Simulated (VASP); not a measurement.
**Band gap of CaF2: mesh and cell**

Aim: test what besides the functional moves the gap of CaF2. The starting structure is a measured crystal structure from the Crystallography Open Database. Cell and atoms stay as given unless a step says otherwise.

Program: VASP 6.6.1. Level of theory: Kohn-Sham DFT with plane waves and PAW; LDA. Results are calculated unless marked as measured.

## Step 1: The structure

It takes space group Fm-3m (No. 225, cubic). Conventional cell: a = 5.451 Å, b = 5.451 Å, c = 5.451 Å, α = 90.00°, β = 90.00°, γ = 90.00°. Ca has 8 F at 2.36 Å nearest. F has 4 Ca at 2.36 Å nearest. Farther neighbours and most contacts between anions are not listed.

Coordinates:

```
Ca F
1.0
     0.00000    2.72547    2.72547
     2.72547    0.00000    2.72547
     2.72547    2.72547    0.00000
Ca F
1 2
Direct
  0.50000 0.50000 0.50000
  0.75000 0.75000 0.75000
  0.25000 0.25000 0.25000
```

## Step 2: Reference bands

The input, INCAR:

```
SYSTEM = CaF2
PREC = Accurate
ENCUT = 460
EDIFF = 1E-06
NELM = 100
ISMEAR = 0
SIGMA = 0.03
LREAL = .FALSE.
ALGO = Normal
GGA = CA
NBANDS = 25
LORBIT = 11
LWAVE = .FALSE.
LCHARG = .FALSE.
KPAR = 4
LASPH = .TRUE.
```

The input, POSCAR:

```
CaF2
1.0
    0.0000000000      2.7254750000      2.7254750000
    2.7254750000      0.0000000000      2.7254750000
    2.7254750000      2.7254750000      0.0000000000
Ca F
1 2
Direct
    0.5000000000      0.5000000000      0.5000000000
    0.7500000000      0.7500000000      0.7500000000
    0.2500000000      0.2500000000      0.2500000000
```

The input, KPOINTS:

```
Automatic mesh
0
Gamma
8 8 8
0 0 0
```

The input, KPOINTS_OPT:

```
Line mode
10
Line-mode
Reciprocal
  0.00000000   0.00000000   0.00000000 GAMMA
  0.50000000   0.00000000   0.50000000 X

  0.50000000   0.00000000   0.50000000 X
  0.50000000   0.25000000   0.75000000 W

  0.50000000   0.25000000   0.75000000 W
  0.37500000   0.37500000   0.75000000 K

  0.37500000   0.37500000   0.75000000 K
  0.00000000   0.00000000   0.00000000 GAMMA

  0.00000000   0.00000000   0.00000000 GAMMA
  0.50000000   0.50000000   0.50000000 L

  0.50000000   0.50000000   0.50000000 L
  0.62500000   0.25000000   0.62500000 U

  0.62500000   0.25000000   0.62500000 U
  0.50000000   0.25000000   0.75000000 W

  0.50000000   0.25000000   0.75000000 W
  0.50000000   0.50000000   0.50000000 L

  0.50000000   0.50000000   0.50000000 L
  0.37500000   0.37500000   0.75000000 K

  0.62500000   0.25000000   0.62500000 U
  0.50000000   0.00000000   0.50000000 X
```

The projector-augmented-wave data sets are Ca_sv and F (LDA family, release 64).

Command:

```
> mpirun -np 4 vasp_std
```

What it wrote:

```text
[banner, memory and clock lines left out]
running    4 mpi-ranks, on    1 nodes
 distrk:  each k-point on    1 cores,    4 groups
 distr:  one band on    1 cores,    1 groups

 POSCAR found type information on POSCAR CaF
 POSCAR found :  2 types and       3 ions
 LDA part: xc-table for (Slater(with rela. corr.)+CA(PZ))
 , standard interpolation
 POSCAR, INCAR and KPOINTS ok, starting setup
 FFT: planning ... GRIDC
 FFT: planning ... GRID_SOFT
 FFT: planning ... GRID
 WAVECAR not read
 entering main loop
       N       E                     dE             d eps       ncg     rms          rms(c)
DAV:   1     0.186913499298E+03    0.18691E+03   -0.12018E+04  1450   0.884E+02
DAV:   2    -0.103527099074E+02   -0.19727E+03   -0.19036E+03  1657   0.279E+02
DAV:   3    -0.200339966205E+02   -0.96813E+01   -0.95914E+01  2179   0.598E+01
DAV:   4    -0.202441121686E+02   -0.21012E+00   -0.21000E+00  1700   0.592E+00
DAV:   5    -0.202457542681E+02   -0.16421E-02   -0.16419E-02  1797   0.543E-01    0.766E+00
DAV:   6    -0.190384789426E+02    0.12073E+01   -0.31897E+00  1569   0.115E+01    0.300E+00
DAV:   7    -0.189947024992E+02    0.43776E-01   -0.10524E-01  1672   0.257E+00    0.172E+00
DAV:   8    -0.189735399758E+02    0.21163E-01   -0.34909E-02  1751   0.158E+00    0.246E-01
DAV:   9    -0.189734787491E+02    0.61227E-04   -0.26911E-03  1635   0.366E-01    0.885E-02
DAV:  10    -0.189737908491E+02   -0.31210E-03   -0.42631E-04  1580   0.140E-01    0.201E-02
DAV:  11    -0.189737871961E+02    0.36530E-05   -0.58933E-05  1710   0.540E-02    0.137E-02
DAV:  12    -0.189737834763E+02    0.37198E-05   -0.10980E-05  1776   0.285E-02    0.197E-03
DAV:  13    -0.189737835561E+02   -0.79821E-07   -0.87418E-07  1215   0.754E-03
   1 F= -.18973784E+02 E0= -.18973784E+02  d E =-.988170E-16
 Start KPOINTS_OPT (optional k-point list driver)
k-point batch [1-29\100]
       N       E                     dE             ncg
DAV:   1    -0.249951039580E+04   -0.22648E+05     1450
DAV:   2    -0.821615702222E+04   -0.57166E+04     1711
DAV:   3    -0.850891659233E+04   -0.29276E+03     2141
DAV:   4    -0.851367994102E+04   -0.47633E+01     1555
DAV:   5    -0.851373465896E+04   -0.54718E-01     1634
DAV:   6    -0.851373557341E+04   -0.91445E-03     1587
DAV:   7    -0.851373559378E+04   -0.20366E-04     1616
DAV:   8    -0.851373559423E+04   -0.45013E-06     1078
[...]
k-point batch [88-100\100]
       N       E                     dE             ncg
DAV:   1     0.114551518567E+05   -0.12413E+05      650
DAV:   2     0.883827483673E+04   -0.26169E+04      793
DAV:   3     0.869932140784E+04   -0.13895E+03      954
DAV:   4     0.869814870069E+04   -0.11727E+01      677
DAV:   5     0.869813664329E+04   -0.12057E-01      744
DAV:   6     0.869813641462E+04   -0.22867E-03      695
DAV:   7     0.869813640916E+04   -0.54591E-05      744
DAV:   8     0.869813640905E+04   -0.11234E-06      423
```

Run time: 16 s. Hardware: 4 MPI ranks of AMD EPYC 7R13 (Zen 3), shared host; peak memory 0.57 GiB; 61 s of CPU time.

The logs omit lines about the potential files and the build; timing stands in the text.

OUTCAR, selected parts (step 2):

```text
ion  position               nearest neighbor table
   1  0.500  0.500  0.500-   3 2.36   3 2.36   3 2.36   2 2.36   3 2.36   2 2.36   2 2.36   2 2.36

  LATTYP: Found a face centered cubic cell.
 ALAT       =     5.4509500000

 Subroutine GETGRP returns: Found 48 space group operations
 (whereof 48 operations were pure point group operations)

The static configuration has the point symmetry O_h .

 Found     29 irreducible k-points:

   k-points           NKPTS =     29   k-points in BZ     NKDIM =     29   number of bands    NBANDS=     25

   dimension x,y,z NGX =    28 NGY =   28 NGZ =   28
   dimension x,y,z NGXF=    56 NGYF=   56 NGZF=   56

   ENCUT  =  460.0 eV  33.81 Ry    5.81 a.u.   6.74  6.74  6.74*2*pi/ulx,y,z

   NELECT =      24.0000    total number of electrons

 k-points in reciprocal lattice and weights: Automatic mesh
   0.00000000  0.00000000  0.00000000       0.002
   0.12500000  0.00000000  0.00000000       0.016
   0.25000000  0.00000000  0.00000000       0.016
   0.37500000  0.00000000  0.00000000       0.016
   0.50000000  0.00000000  0.00000000       0.008
   0.12500000  0.12500000  0.00000000       0.012
   0.25000000  0.12500000  0.00000000       0.047
   0.37500000  0.12500000  0.00000000       0.047
   0.50000000  0.12500000  0.00000000       0.047
[...]
-0.37500000  0.50000000  0.12500000       0.023
  -0.25000000  0.50000000  0.25000000       0.012

 average (electrostatic) potential at core
       1 -45.6637       2 -76.8224       3 -76.8224

 E-fermi :  -1.1734

 k-point     1 :       0.0000    0.0000    0.0000
  band No.  band energies     occupation
    ...
      8      -3.5204      2.00000
      9      -3.5204      2.00000
     10      -1.5931      2.00000
     11      -1.5931      2.00000
     12      -1.5931      2.00000
     13       5.6121      0.00000
     14       7.7274      0.00000
     15       7.7274      0.00000
     16       9.9186      0.00000
     17       9.9186      0.00000
    ...

 k-point     2 :       0.1250    0.0000    0.0000
  band No.  band energies     occupation
    ...
      8      -3.4481      2.00000
      9      -3.3866      2.00000
     10      -1.7843      2.00000
     11      -1.6676      2.00000
     12      -1.6676      2.00000
     13       6.0186      0.00000
     14       7.7614      0.00000
     15       7.7614      0.00000
     16       9.7608      0.00000
     17       9.8747      0.00000
    ...

 k-point     3 :       0.2500    0.0000    0.0000
  band No.  band energies     occupation
    ...
      8      -3.2570      2.00000
      9      -3.0691      2.00000
     10      -2.1823      2.00000
     11      -1.8557      2.00000
     12      -1.8557      2.00000
     13       6.9395      0.00000
     14       7.8427      0.00000
     15       7.8427      0.00000
     16       9.4982      0.00000
     17       9.7738      0.00000
    ...

  Total       -1.7892554     -1.7892554     -1.7892554     -0.0000000      0.0000000      0.0000000
  in kB      -70.7988681    -70.7988681    -70.7988681     -0.0000000      0.0000000      0.0000000
  external PRESSURE =     -70.7988681 kB  Pullay stress =       0.0000000 kB

  energy-cutoff  :      460.00
  volume of cell :       40.49
      direct lattice vectors                 reciprocal lattice vectors
     0.000000000  2.725475000  2.725475000    -0.183454260  0.183454260  0.183454260
     2.725475000  0.000000000  2.725475000     0.183454260 -0.183454260  0.183454260
     2.725475000  2.725475000  0.000000000     0.183454260  0.183454260 -0.183454260

 POSITION                                       TOTAL-FORCE (eV/Angst)
 -----------------------------------------------------------------------------------
      2.72547      2.72547      2.72547        -0.000000      0.000000     -0.000000
      4.08821      4.08821      4.08821         0.000000     -0.000000      0.000000
      1.36274      1.36274      1.36274        -0.000000     -0.000000      0.000000
 -----------------------------------------------------------------------------------
    total drift:                                0.000000      0.000000      0.000000

  FREE ENERGIE OF THE ION-ELECTRON SYSTEM (eV)
  ---------------------------------------------------
  free  energy   TOTEN  =       -18.9737835561 eV

  energy  without entropy=      -18.9737835561  energy(sigma->0) =      -18.97378356

 total charge
# of ion       s       p       d       tot
------------------------------------------
    1        2.021   5.861   0.227   8.109
    2        1.734   4.365   0.000   6.099
    3        1.734   4.365   0.000   6.099
--------------------------------------------------
tot          5.490  14.592   0.227  20.308

[... 3 further parts left out ...]
```

At this level the cell is under a tension of 7.1 GPa, so at these settings it is away from equilibrium.

The reference gap is 6.943 eV.

## Step 3: Bands with cell and atoms relaxed by LDA

Against step 2 the input has another starting structure. The cell comes from a relaxation at this level, not shown (38.02 Å³).

INCAR is that of step 2.

The input, POSCAR:

```
CaF2
1.0
    0.0000000000      2.6688973849      2.6688973849
    2.6688973849      0.0000000000      2.6688973849
    2.6688973849      2.6688973849      0.0000000000
Ca F
1 2
Direct
    0.5000000000      0.5000000000      0.5000000000
    0.7500000000      0.7500000000      0.7500000000
    0.2500000000      0.2500000000      0.2500000000
```

KPOINTS is that of step 2.

KPOINTS_OPT is that of step 2.

Command:

```
> mpirun -np 4 vasp_std
```

What it wrote:

```text
[... set-up lines as in an earlier step ...]
 entering main loop
       N       E                     dE             d eps       ncg     rms          rms(c)
DAV:   1     0.182949126304E+03    0.18295E+03   -0.12048E+04  1466   0.894E+02
DAV:   2    -0.110370488792E+02   -0.19399E+03   -0.18607E+03  1667   0.277E+02
DAV:   3    -0.200851432358E+02   -0.90481E+01   -0.89633E+01  2192   0.585E+01
DAV:   4    -0.202851407371E+02   -0.20000E+00   -0.19986E+00  1640   0.625E+00
[...]
DAV:  11    -0.190157951446E+02    0.33272E-05   -0.40220E-05  1765   0.452E-02    0.902E-03
DAV:  12    -0.190157939089E+02    0.12356E-05   -0.48423E-06  1788   0.224E-02    0.237E-03
DAV:  13    -0.190157939254E+02   -0.16444E-07   -0.48991E-07  1066   0.630E-03
   1 F= -.19015794E+02 E0= -.19015794E+02  d E =-.778729E-18
 Start KPOINTS_OPT (optional k-point list driver)
k-point batch [1-29\100]
       N       E                     dE             ncg
DAV:   1    -0.232209034240E+04   -0.23229E+05     1450
DAV:   2    -0.796147759512E+04   -0.56394E+04     1755
DAV:   3    -0.823926631606E+04   -0.27779E+03     2134
DAV:   4    -0.824386262425E+04   -0.45963E+01     1557
DAV:   5    -0.824389958114E+04   -0.36957E-01     1610
DAV:   6    -0.824390021888E+04   -0.63774E-03     1609
DAV:   7    -0.824390023372E+04   -0.14843E-04     1562
DAV:   8    -0.824390023413E+04   -0.40660E-06     1083
[...]
k-point batch [88-100\100]
       N       E                     dE             ncg
DAV:   1     0.113310354703E+05   -0.12469E+05      650
DAV:   2     0.878095945296E+04   -0.25501E+04      772
DAV:   3     0.864882357580E+04   -0.13214E+03      957
DAV:   4     0.864750208262E+04   -0.13215E+01      678
DAV:   5     0.864748727265E+04   -0.14810E-01      733
DAV:   6     0.864748701759E+04   -0.25506E-03      696
DAV:   7     0.864748701210E+04   -0.54958E-05      734
DAV:   8     0.864748701199E+04   -0.10938E-06      449
```

Run time: 18 s. Hardware: 4 MPI ranks; peak memory 0.54 GiB.

OUTCAR, selected parts (step 3):

```text
  Total       -0.3732796     -0.3732796     -0.3732796      0.0000000      0.0000000      0.0000000
  in kB      -15.7296544    -15.7296544    -15.7296544      0.0000000      0.0000000      0.0000000
  external PRESSURE =     -15.7296544 kB  Pullay stress =       0.0000000 kB

 POSITION                                       TOTAL-FORCE (eV/Angst)
 -----------------------------------------------------------------------------------
      2.66890      2.66890      2.66890        -0.000000      0.000000      0.000000
      4.00335      4.00335      4.00335        -0.000000     -0.000000      0.000000
      1.33445      1.33445      1.33445         0.000000      0.000000     -0.000000
 -----------------------------------------------------------------------------------
    total drift:                                0.000000      0.000000      0.000000

  FREE ENERGIE OF THE ION-ELECTRON SYSTEM (eV)
  ---------------------------------------------------
  free  energy   TOTEN  =       -19.0157939254 eV

  energy  without entropy=      -19.0157939254  energy(sigma->0) =      -19.01579393

[... 1 part as in an earlier step ...]

[... 2 further parts left out ...]
[key lines of the parts left out:]
E-fermi :  -0.8017
```

With cell and atoms relaxed by LDA the gap is 7.318 eV, +0.375 eV from the reference.

## Step 4: Bands with a 10×10×10 mesh

Against step 2 the input has a 10×10×10 mesh.

INCAR is that of step 3.

The input, POSCAR:

```
CaF2
1.0
    0.0000000000      2.7254750000      2.7254750000
    2.7254750000      0.0000000000      2.7254750000
    2.7254750000      2.7254750000      0.0000000000
Ca F
1 2
Direct
    0.5000000000      0.5000000000      0.5000000000
    0.7500000000      0.7500000000      0.7500000000
    0.2500000000      0.2500000000      0.2500000000
```

The input, KPOINTS:

```
Automatic mesh
0
Gamma
10 10 10
0 0 0
```

KPOINTS_OPT is that of step 3.

Command:

```
> mpirun -np 4 vasp_std
```

What it wrote:

```text
[... set-up lines as in an earlier step ...]
 entering main loop
       N       E                     dE             d eps       ncg     rms          rms(c)
DAV:   1     0.192330691171E+03    0.19233E+03   -0.12093E+04  2350   0.894E+02
DAV:   2    -0.100175272682E+02   -0.20235E+03   -0.19430E+03  2703   0.280E+02
DAV:   3    -0.200186581152E+02   -0.10001E+02   -0.99037E+01  3471   0.606E+01
DAV:   4    -0.202432182424E+02   -0.22456E+00   -0.22446E+00  2666   0.654E+00
[...]
DAV:  11    -0.189739864441E+02    0.38094E-05   -0.56625E-05  2739   0.532E-02    0.132E-02
DAV:  12    -0.189739830078E+02    0.34363E-05   -0.10150E-05  2878   0.279E-02    0.199E-03
DAV:  13    -0.189739830871E+02   -0.79282E-07   -0.85839E-07  1892   0.747E-03
   1 F= -.18973983E+02 E0= -.18973983E+02  d E =-.231336E-17
 Start KPOINTS_OPT (optional k-point list driver)
k-point batch [1-47\100]
       N       E                     dE             ncg
DAV:   1    -0.429330338836E+04   -0.31959E+05     2350
DAV:   2    -0.133486677575E+05   -0.90554E+04     2718
DAV:   3    -0.137969532218E+05   -0.44829E+03     3637
DAV:   4    -0.138048171645E+05   -0.78639E+01     2593
DAV:   5    -0.138048959802E+05   -0.78816E-01     2760
DAV:   6    -0.138048972295E+05   -0.12493E-02     2583
DAV:   7    -0.138048972573E+05   -0.27747E-04     2689
DAV:   8    -0.138048972579E+05   -0.64621E-06     1806
[...]
k-point batch [95-100\100]
       N       E                     dE             ncg
DAV:   1     0.334037502823E+05   -0.56666E+04      300
DAV:   2     0.321752516911E+05   -0.12285E+04      351
DAV:   3     0.321136898203E+05   -0.61562E+02      440
DAV:   4     0.321132036556E+05   -0.48616E+00      307
DAV:   5     0.321131988823E+05   -0.47733E-02      317
DAV:   6     0.321131988047E+05   -0.77513E-04      310
DAV:   7     0.321131988031E+05   -0.16127E-05      351
DAV:   8     0.321131988031E+05   -0.32971E-07      207
```

Wall time 18 s (4 MPI ranks); peak memory 0.64 GiB; 70 s of CPU time.

OUTCAR, selected parts (step 4):

```text
  Total       -1.7869739     -1.7869739     -1.7869739     -0.0000000     -0.0000000     -0.0000000
  in kB      -70.7085903    -70.7085903    -70.7085903     -0.0000000     -0.0000000     -0.0000000
  external PRESSURE =     -70.7085903 kB  Pullay stress =       0.0000000 kB

 POSITION                                       TOTAL-FORCE (eV/Angst)
 -----------------------------------------------------------------------------------
      2.72547      2.72547      2.72547         0.000000     -0.000000     -0.000000
      4.08821      4.08821      4.08821        -0.000000     -0.000000      0.000000
      1.36274      1.36274      1.36274         0.000000      0.000000      0.000000
 -----------------------------------------------------------------------------------
    total drift:                                0.000000      0.000000      0.000000

  FREE ENERGIE OF THE ION-ELECTRON SYSTEM (eV)
  ---------------------------------------------------
  free  energy   TOTEN  =       -18.9739830871 eV

  energy  without entropy=      -18.9739830871  energy(sigma->0) =      -18.97398309

[... 1 part as in an earlier step ...]

[... 2 further parts left out ...]
[key lines of the parts left out:]
E-fermi :  -1.1648
```

With a 10×10×10 mesh the gap is 6.943 eV, +0.000 eV from the reference.

## Step 5: Comparison

```
                          run  gap (eV)  change (eV)  core minutes
                    reference     6.943            -          1.07
cell and atoms relaxed by LDA     7.318        0.375          1.19
              a 10×10×10 mesh     6.943          0.0          1.21
```

Core minutes are wall time times ranks of the run shown, on a shared host.

## Step 6: What came out

```yaml
reference_gap: 6.943 eV
gap_with_cell_and_atoms_relaxed_by_lda: 7.318 eV
gap_with_a_10x10x10_mesh: 6.943 eV
```

Among the runs that read a gap along the path, the one with cell and atoms relaxed by LDA moves it most, by +0.375 eV. On finer settings it changes by +0.000 eV with a 10×10×10 mesh. The functional's own error isn't tested here. Further runs on this material are not shown.

[Lines on the potential files, build, host, timing and source positions are cut from VASP's logs without a mark.]

[Logs are printed without paths, hosts, clocks, repeated set-up lines and the standing remarks that a program may print on its own settings, such as how far it seeks lower states.]

[Hosts, paths, dates, database ids (printed as entryN), source tags and the programs' standing remarks are cut or masked in the printed files.]
